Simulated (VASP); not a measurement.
# Si15C15Se (a cell with a defect) in VASP: notebook

Si15C15Se (a cell with a defect) is run at these levels: PBE, LDA; tasks: single point.

Program: VASP 6.6.1. These are calculated values, not measurements. Logs are shortened: lines on timing, memory, paths and dates and some standing lists are left out, and cuts for length are marked.

### 1 The cell of the first run

The cell holds a defect, 31 atoms: a = 7.586 Å, b = 7.586 Å, c = 7.586 Å, α = 109.47°, β = 109.47°, γ = 109.47°.

### 2 Single point, PBE

Input file INCAR:

```
ALGO = Normal
EDIFF = 1E-6
ENCUT = 520
GGA = PE
GGA_COMPAT = F
ISIF = 2
ISMEAR = -1
LASPH = T
LCHARG = T
LELF = T
LREAL = Auto
LVHAR = T
LWAVE = F
NBANDS = 84
NELECT = 124.0
NELM = 120
PREC = Accurate
SIGMA = 0.01
```

Input file KPOINTS:

```
k-points
0
Gamma
  1 1 1
```

Input file POSCAR:

```
Si15C15Se
1.0
   -4.3797049987      4.3797049987     -4.3797049987
    4.3797049987      4.3797049987      4.3797049987
    4.3797049987     -4.3797049987     -4.3797049987
Si Se C
15 1 15
Direct
   -0.0007707586     -0.0016594507      0.7200043089
   -0.0062971353      0.2485661746      0.4918239777
   -0.0062616177      0.4931670653      0.2472637536
   -0.0007829762      0.7213747883     -0.0029590063
    0.2494273287     -0.0071530474      0.4918532800
    0.2495045385      0.4932144261     -0.0084843228
    0.2467765531      0.7445368048      0.7431848341
    0.4940770775     -0.0070952591      0.2473063425
    0.4940800118      0.2486297422     -0.0084515379
    0.5015138805      0.5006171050      0.7484836712
    0.5015529203      0.7498887988      0.4993521185
    0.7222222202     -0.0016856421     -0.0029869119
    0.7454362777      0.2458914374      0.7432193422
    0.7507586217      0.5007088104      0.4993945084
    0.7453926226      0.7444981226      0.2445452988
    0.0658774959      0.0650217855      0.0636572309
   -0.0037333614      0.2485749432      0.7437061408
    0.0004109589      0.4980794034      0.4967420257
   -0.0037691718      0.7450268257      0.2472362894
    0.2494481925     -0.0046339293      0.7437290262
    0.2487551673      0.2478951523      0.5319175059
    0.2488134498      0.5332812979      0.2465786528
    0.2494216837      0.7450865012     -0.0059627384
    0.4989468265     -0.0004097961      0.4967868025
    0.5341670508      0.2479784364      0.2466319874
    0.4989408430      0.4980707696     -0.0018122104
    0.4979085942      0.7464691600      0.7451509196
    0.7458730509     -0.0046892888      0.2472139656
    0.7459372179      0.2485447749     -0.0059547381
    0.7473816187      0.4970349001      0.7451952663
    0.7473481074      0.7464871907      0.4956806706
```

Potentials or basis: VASP PAW PBE potentials, release 64 (Si, Se, C).

Launch:

```console
$ cat potpaw_PBE.64/Si/POTCAR potpaw_PBE.64/Se/POTCAR potpaw_PBE.64/C/POTCAR > POTCAR
$ mpirun -np 1 vasp_gam > vasp.out
```

OUTCAR:

```text
EDIFF = 1E-6
   ENCUT = 520
   GGA = PE
   ISIF = 2
   ISMEAR = -1
   LASPH = T
   LREAL = Auto
   NELECT = 124.0
   NELM = 120
   PREC = Accurate

 ion  position               nearest neighbor table
   1  0.999  0.998  0.720-  31 1.85  20 1.85  17 1.85  16 2.32  15 2.95   5 2.97   2 2.97   9 3.07
                             6 3.07  14 3.09  11 3.09  13 3.11   7 3.11
   2  0.994  0.249  0.492-  21 1.86  18 1.86  28 1.89  17 1.90   1 2.97   3 3.03  14 3.07  12 3.07
                             7 3.07  13 3.09   8 3.10   6 3.10  15 3.12  10 3.15
   3  0.994  0.493  0.247-  22 1.86  18 1.86  29 1.89  19 1.90   4 2.97   2 3.03  14 3.07  12 3.07
                             7 3.07  15 3.10   9 3.10   5 3.10  13 3.12  11 3.15
   4  0.999  0.721  0.997-  30 1.85  19 1.85  23 1.85  16 2.32  13 2.95   3 2.97   6 2.97   5 3.07
                             8 3.07  14 3.09  10 3.09  15 3.11   7 3.11
   5  0.249  0.993  0.492-  21 1.86  24 1.86  19 1.89  20 1.90   1 2.97   8 3.03  11 3.07   4 3.07
                            13 3.07   7 3.09   3 3.10   9 3.10  15 3.12  10 3.15
   6  0.250  0.493  0.992-  22 1.86  26 1.86  17 1.89  23 1.90   4 2.97   9 3.03  10 3.07   1 3.07
                            15 3.07   7 3.09   2 3.10   8 3.10  13 3.12  11 3.15
   7  0.247  0.745  0.743-  18 1.87  20 1.89  23 1.89  27 1.90  12 2.95   3 3.07   2 3.07  14 3.07
                            11 3.09  10 3.09   5 3.09   6 3.09   1 3.11   4 3.11   9 3.12   8 3.12
   8  0.494  0.993  0.247-  25 1.86  24 1.86  23 1.89  28 1.90  12 2.97   5 3.03  11 3.07   4 3.07
                            13 3.07  15 3.10   2 3.10   6 3.10   7 3.12  14 3.15
   9  0.494  0.249  0.992-  25 1.86  26 1.86  20 1.89  29 1.90  12 2.97   6 3.03  10 3.07   1 3.07
[... 15 lines left out ...]
  18  0.000  0.498  0.497-   3 1.86   2 1.86   7 1.87  14 1.91
  19  0.996  0.745  0.247-   4 1.85   5 1.89  15 1.89   3 1.90
  20  0.249  0.995  0.744-   1 1.85   9 1.89   7 1.89   5 1.90
  21  0.249  0.248  0.532-  10 1.84   2 1.86   5 1.86
  22  0.249  0.533  0.247-  11 1.84   6 1.86   3 1.86
  23  0.249  0.745  0.994-   4 1.85   8 1.89   7 1.89   6 1.90
  24  0.499  1.000  0.497-   5 1.86   8 1.86  13 1.87  11 1.91
  25  0.534  0.248  0.247-  14 1.84   8 1.86   9 1.86
  26  0.499  0.498  0.998-   6 1.86   9 1.86  15 1.87  10 1.91
  27  0.498  0.746  0.745-  12 1.85  11 1.88  10 1.88   7 1.90
  28  0.746  0.995  0.247-  12 1.85   2 1.89  15 1.89   8 1.90
  29  0.746  0.249  0.994-  12 1.85   3 1.89  13 1.89   9 1.90
  30  0.747  0.497  0.745-   4 1.85  14 1.88  10 1.88  13 1.90
  31  0.747  0.746  0.496-   1 1.85  11 1.88  14 1.88  15 1.90

  LATTYP: Found a body centered cubic cell.
 ALAT       =     8.7594099974

  Lattice vectors:

 A1 = (  -4.3797049987,   4.3797049987,  -4.3797049987)
 A2 = (   4.3797049987,   4.3797049987,   4.3797049987)
 A3 = (   4.3797049987,  -4.3797049987,  -4.3797049987)

Analysis of symmetry for initial positions (statically):
=====================================================================
 Subroutine PRICEL returns:
 Original cell was already a primitive cell.

 Routine SETGRP: Setting up the symmetry group for a
 body centered cubic supercell.

 Subroutine GETGRP returns: Found  1 space group operations
 (whereof  1 operations were pure point group operations)
 out of a pool of 48 trial point group operations.

The static configuration has the point symmetry C_1 .

Analysis of symmetry for dynamics (positions and initial velocities):
=====================================================================
 Subroutine PRICEL returns:
 Original cell was already a primitive cell.

 Routine SETGRP: Setting up the symmetry group for a
 body centered cubic supercell.

 Subroutine GETGRP returns: Found  1 space group operations
 (whereof  1 operations were pure point group operations)
 out of a pool of 48 trial point group operations.

The dynamic configuration has the point symmetry C_1 .

 Subroutine INISYM returns: Found  1 space group operations
 (whereof  1 operations are pure point group operations),
 and found     1 'primitive' translations

----------------------------------------------------------------------------------------

                                     Primitive cell

  volume of cell :     336.0428

  direct lattice vectors                    reciprocal lattice vectors
    -4.379704999  4.379704999 -4.379704999     0.000000000  0.114162940 -0.114162940
     4.379704999  4.379704999  4.379704999     0.114162940  0.114162940  0.000000000
     4.379704999 -4.379704999 -4.379704999     0.114162940  0.000000000 -0.114162940

  length of vectors
     7.585871580  7.585871580  7.585871580     0.161450778  0.161450778  0.161450778

  position of ions in fractional coordinates (direct lattice)
     0.999229241  0.998340549  0.720004309
     0.993702865  0.248566175  0.491823978
     0.993738382  0.493167065  0.247263754
     0.999217024  0.721374788  0.997040994
     0.249427329  0.992846953  0.491853280
     0.249504538  0.493214426  0.991515677
[... 23 lines left out ...]
     0.747381619  0.497034900  0.745195266
     0.747348107  0.746487191  0.495680671

  ion indices of the primitive-cell ions
   primitive index   ion index
                 1           1
                 2           2
                 3           3
                 4           4
                 5           5
                 6           6
[... 23 lines left out ...]
                30          30
                31          31

----------------------------------------------------------------------------------------

 KPOINTS: k-points

Automatic generation of k-mesh.
 Grid dimensions read from file:
 generate k-points for:    1    1    1

 Generating k-lattice:

  Cartesian coordinates                     Fractional coordinates (reciprocal lattice)
     0.000000000  0.114162940 -0.114162940     1.000000000  0.000000000  0.000000000
     0.114162940  0.114162940  0.000000000     0.000000000  1.000000000  0.000000000
     0.114162940  0.000000000 -0.114162940     0.000000000  0.000000000  1.000000000

  Length of vectors
     0.161450778  0.161450778  0.161450778

  Shift w.r.t. Gamma in fractional coordinates (k-lattice)
     0.000000000  0.000000000  0.000000000

 Subroutine IBZKPT returns following result:
 ===========================================

 Found      1 irreducible k-points:

 Following reciprocal coordinates:
            Coordinates               Weight
  0.000000  0.000000  0.000000      1.000000
   k-points           NKPTS =      1   k-points in BZ     NKDIM =      1   number of bands    NBANDS=     84
   number of dos      NEDOS =    301   number of ions     NIONS =     31
   total plane-waves  NPLWV = 175616
   dimension x,y,z NGX =    56 NGY =   56 NGZ =   56
   dimension x,y,z NGXF=   112 NGYF=  112 NGZF=  112
   ions per type =              15   1  15
   NGX,Y,Z   is equivalent  to a cutoff of  12.27, 12.27, 12.27 a.u.
   NGXF,Y,Z  is equivalent  to a cutoff of  24.55, 24.55, 24.55 a.u.
 SYSTEM =  unknown system
   PREC   = accura    normal or accurate (medium, high low for compatibility)
   ISTART =      0    job   : 0-new  1-cont  2-samecut
   ICHARG =      2    charge: 1-file 2-atom 10-const
   ISPIN  =      1    spin polarized calculation?
   LNONCOLLINEAR =      F non collinear calculations
   LSORBIT =      F    spin-orbit coupling
   LASPH  =      T    aspherical Exc in radial PAW
   ENCUT  =  520.0 eV  38.22 Ry    6.18 a.u.  14.10 14.10 14.10*2*pi/ulx,y,z
   NELM   =    120;   NELMIN=  2; NELMDL= -5     # of ELM steps
   EDIFF  = 0.1E-05   stopping-criterion for ELM
   LREAL  =      T    real-space projection
   EDIFFG = 0.1E-04   stopping-criterion for IOM
   NSW    =      0    number of steps for IOM
   IBRION =     -1    ionic relax: 0-MD 1-quasi-New 2-CG
   NFREE  =      0    steps in history (QN), initial steepest desc. (CG)
   ISIF   =      2    stress and relaxation
   ISYM   =      2    0-nonsym 1-usesym 2-fastsym
   POTIM  = 0.5000    time-step for ionic-motion
   TEBEG  =    0.0;   TEEND  =   0.0 temperature during run
   PSTRESS=    0.0 pullay stress
   NELECT =     124.0000    total number of electrons
   NUPDOWN=      -1.0000    fix difference up-down
   EMIN   =  10.00;   EMAX   =-10.00  energy-range for DOS
   EFERMI =   0.00;   METHOD = LEGACY
   ISMEAR =    -1;   SIGMA  =   0.01  broadening in eV -4-tet -1-fermi 0-gaus
   EFERMI_NEDOS =   21; number of points for ismear=-14 and -15
   IALGO  =     38    algorithm
   IMIX   =      4    mixing-type and parameters
     AMIX     =   0.40;   BMIX     =  1.00
     AMIX_MAG =   1.60;   BMIX_MAG =  1.00
  volume/ion in A,a.u.               =      10.84        73.15
  Fermi-wavevector in a.u.,A,eV,Ry     =   1.174223  2.218959 18.759704  1.378799
  Thomas-Fermi vector in A             =   2.310623
   LORBIT       =      0    0 simple, 1 ext, 2 COOP (PROOUT), +10 PAW based schemes
   GGA     = PE    functional components
   LHFCALC =     F    Hartree Fock is set to
   AEXX    =    0.0000 exact exchange contribution
   IVDW    =     0    specifies the selected vdW correction
   LEPSILON=     F    determine dielectric tensor
   LRPA    =     F    only Hartree local field effects (RPA)
 non-spin polarized calculation
  energy-cutoff  :      520.00
  volume of cell :      336.04
 maximum number of plane-waves:      4475
   NGX = 29   NGY = 29   NGZ = 29

 number of electron     124.0000001 magnetization

 Free energy of the ion-electron system (eV)
  ---------------------------------------------------
  ext. energy  EPLUGINS =         0.00000000
  ---------------------------------------------------
  free energy    TOTEN  =      -237.56491441 eV

  energy without entropy =     -237.56491440  energy(sigma->0) =     -237.56491441

 E-fermi :   8.4822     XC(G=0): -11.1189

 val. band max:        8.3003622904   @ k =   0.0000   0.0000   0.0000
 cond. band min:       8.6708210266   @ k =   0.0000   0.0000   0.0000
 fundamental gap:      0.3704587362
 Fermi energy:         8.4821861555

 k-point     1 :       0.0000    0.0000    0.0000
  band No.  band energies     occupation
      1      -7.7219      2.00000
      2      -5.8481      2.00000
      3      -4.9217      2.00000
      4      -4.9212      2.00000
      5      -4.7830      2.00000
      6      -4.7313      2.00000
[... 66 lines left out ...]
     73      13.0862      0.00000
     74      13.2567      0.00000
 [bands above 74 left out]

------------------------ aborting loop because EDIFF is reached ----------------------------------------

  FORCE on cell =-STRESS in cart. coord.  units (eV):
  Direction    XX          YY          ZZ          XY          YZ          ZX
  --------------------------------------------------------------------------------------
  -------------------------------------------------------------------------------------
  Total       -6.7918899     -6.7951522     -6.7879698      0.1522987     -0.1603340     -0.1592696
  in kB      -32.3822226    -32.3977765    -32.3635323      0.7261262     -0.7644369     -0.7593622
  external PRESSURE =     -32.3811771 kB  Pullay stress =       0.0000000 kB

 VOLUME and BASIS-vectors are now :
 -----------------------------------------------------------------------------
  energy-cutoff  :      520.00
  volume of cell :      336.04
      direct lattice vectors                 reciprocal lattice vectors
    -4.379704999  4.379704999 -4.379704999     0.000000000  0.114162940 -0.114162940
     4.379704999  4.379704999  4.379704999     0.114162940  0.114162940  0.000000000
     4.379704999 -4.379704999 -4.379704999     0.114162940  0.000000000 -0.114162940

 POSITION                                       TOTAL-FORCE (eV/Angst)
 -----------------------------------------------------------------------------------
      3.14951      5.59536     -3.15730        -0.154848      0.205030      0.157180
     -1.10943      3.28673     -5.41752        -0.165201      0.169719     -0.037082
     -1.10941      5.42926     -3.27530        -0.165944      0.044318     -0.163901
      3.14988      3.16894     -5.58361        -0.156757     -0.153741     -0.206064
      5.41013      3.28662      1.10179         0.035709      0.171075      0.161963
      5.40992     -1.08966     -3.27517         0.041197     -0.165343     -0.162156
[... 23 lines left out ...]
      2.16729      2.18644     -4.36018         0.149562      0.146949      0.272428
      2.16716      4.37162     -2.17471         0.153161     -0.273681     -0.155330
 -----------------------------------------------------------------------------------
    total drift:                                0.107797     -0.001742     -0.080825

  FREE ENERGIE OF THE ION-ELECTRON SYSTEM (eV)
  ---------------------------------------------------
  free  energy   TOTEN  =      -237.5649144126 eV

  energy  without entropy=     -237.5649144026  energy(sigma->0) =     -237.56491441
```

It took 90 s on 1 thread of Intel Xeon (Emerald Rapids), shared host; peak memory 0.4 GiB.

Results:

```yaml
Free_energy: -237.5649 eV
Largest_force: 1.268 eV/Å
```

Forces in eV/Å, atoms in the order of the input:
```
Si  -0.155  0.205  0.157
Si  -0.165  0.170 -0.037
Si  -0.166  0.044 -0.164
Si  -0.157 -0.154 -0.206
Si   0.036  0.171  0.162
Si   0.041 -0.165 -0.162
Si  -0.236  0.150 -0.152
Si   0.161  0.042  0.168
Si   0.161 -0.165 -0.041
Si   0.092  0.047 -0.088
Si   0.087  0.087 -0.046
Si   0.206 -0.153  0.155
Si   0.153  0.153  0.238
Si   0.043  0.089 -0.084
Si   0.154 -0.235 -0.152
Se   0.728  0.734 -0.734
C   -0.210 -0.168 -0.128
C    0.118 -0.124  0.117
C   -0.210  0.128  0.167
C    0.131 -0.162  0.216
C    0.004 -0.411 -0.005
C    0.008  0.003  0.410
C    0.126 -0.210  0.163
C   -0.120 -0.124 -0.120
C   -0.407  0.000 -0.008
C   -0.130  0.112  0.122
C   -0.274  0.147 -0.150
C   -0.161  0.132  0.211
C   -0.162 -0.213 -0.127
C    0.150  0.147  0.272
C    0.153 -0.274 -0.155
```

Caveat: the k points lie up to 1.01 Å⁻¹ apart, too coarse for converged energies, forces and pressures; the cell carries a net charge on a neutralising background, which shifts energy and pressure; the cell is charged against a uniform background, so pressure and absolute levels hang on convention.

### 3 Single point, PBE

Input file INCAR:

```
PREC = Accurate ; ENCUT = 520
EDIFF = 1E-6 ; ISMEAR = 0
SIGMA = 0.01 ; LREAL = Auto
LASPH = True ; NELM = 120
ALGO = Normal ; ISIF = 2
LWAVE = False ; LCHARG = False
GGA = PE ; NBANDS = 84
NELECT = 128.0 ; GGA_COMPAT = False
```

Input file KPOINTS:

```
Automatic mesh
0
Gamma
  1 1 1
  0.25 0.25 0.25
```

Input file POSCAR:

```
Si15C15Se
1.0
   -4.3797050000      4.3797050000     -4.3797050000
    4.3797050000      4.3797050000      4.3797050000
    4.3797050000     -4.3797050000     -4.3797050000
Si Se C
15 1 15
Direct
    0.0008048949      0.0006634812      0.7254148322
    0.0039180513      0.2499749599      0.4986780823
    0.0039192667      0.4988640396      0.2497922638
    0.0008207257      0.7255887637      0.0005011814
    0.2501023500      0.0037928339      0.4986823715
    0.2501146885      0.4988690607      0.0036141873
    0.2464813499      0.7457274431      0.7455289445
    0.4990099181      0.0037885944      0.2497852972
    0.4989894063      0.2499792868      0.0035988967
    0.4898707588      0.4897355468      0.7428560812
    0.4898789834      0.7430623218      0.4895612894
    0.7257349378      0.0006852253      0.0004887394
    0.7458777322      0.2463495739      0.7455439622
    0.7431693891      0.4897252185      0.4895309482
    0.7458461251      0.7457190596      0.2461513334
    0.0685385844      0.0683838379      0.0682010220
   -0.0057921320      0.2502888558      0.7452566608
    0.0016387684      0.4996994377      0.4995199932
   -0.0058035639      0.7454341714      0.2501173562
    0.2504157949     -0.0059482029      0.7452461716
    0.2455731726      0.2454422130      0.5223352695
    0.2455807798      0.5225287362      0.2452664566
    0.2504200512      0.7454117190     -0.0061383990
    0.4998462201      0.0015212092      0.4995186875
    0.5226422613      0.2454324744      0.2452462397
    0.4998428715      0.4997035241      0.0013140848
    0.4971451652      0.7469474958      0.7467507647
    0.7455620616     -0.0059592689      0.2500876400
    0.7455535941      0.2502801157     -0.0061306958
    0.7470753301      0.4970233800      0.7467523105
    0.7470685235      0.7469424995      0.4968301448
```

Potentials or basis: VASP PAW PBE potentials, release 64 (Si, Se, C).

Launch:

```console
$ cat potpaw_PBE.64/Si/POTCAR potpaw_PBE.64/Se/POTCAR potpaw_PBE.64/C/POTCAR > POTCAR
$ mpirun -np 1 vasp_std > vasp.out
```

It took 58 s on 1 thread of Intel Xeon (Emerald Rapids), shared host; peak memory 0.41 GiB.

Results (log left out):

| Item | Value |
| --- | --- |
| Free energy | -203.8912 eV |
| Largest force | 0.027 eV/Å |

Forces in eV/Å, atoms in the order of the input:
```
Si   0.015 -0.001 -0.015
Si  -0.004 -0.013  0.002
Si  -0.004 -0.004  0.013
Si   0.016  0.016  0.003
Si  -0.004 -0.012  0.002
Si  -0.005 -0.003  0.013
Si   0.001  0.000 -0.003
Si  -0.013 -0.006  0.004
Si  -0.014 -0.004  0.004
Si   0.002  0.003 -0.001
Si   0.002  0.001 -0.001
Si  -0.004  0.015 -0.017
Si   0.004  0.002  0.002
Si   0.003  0.002 -0.004
Si   0.002  0.001 -0.005
Se   0.017  0.016 -0.014
C    0.006  0.010 -0.011
C   -0.008 -0.004  0.006
C    0.006  0.014 -0.008
C    0.012  0.012 -0.004
C   -0.018  0.007  0.018
C   -0.019 -0.017 -0.004
C    0.013  0.008 -0.008
C   -0.004 -0.003  0.010
C    0.003 -0.017  0.020
C    0.001 -0.017 -0.002
C   -0.017 -0.004  0.001
C    0.011  0.015 -0.006
C    0.009  0.007 -0.013
C   -0.005 -0.005  0.015
C   -0.006 -0.017  0.004
```

Levels at points of the mesh, in eV from the Fermi level:
```csv
k point,band 60,band 61,band 62,band 63,band 64,band 65,band 66,band 67,band 68,band 69
"(0.25, 0.25, 0.25)",-1.91,-1.91,-0.45,-0.10,-0.10,1.86,1.86,2.12,2.27,2.34
```

Caveat: the k points lie up to 1.01 Å⁻¹ apart, too coarse for converged energies, forces and pressures; the cell carries a net charge on a neutralising background, which shifts energy and pressure; the cell is charged against a uniform background, so pressure and absolute levels hang on convention.

[end of part 1 of 3]
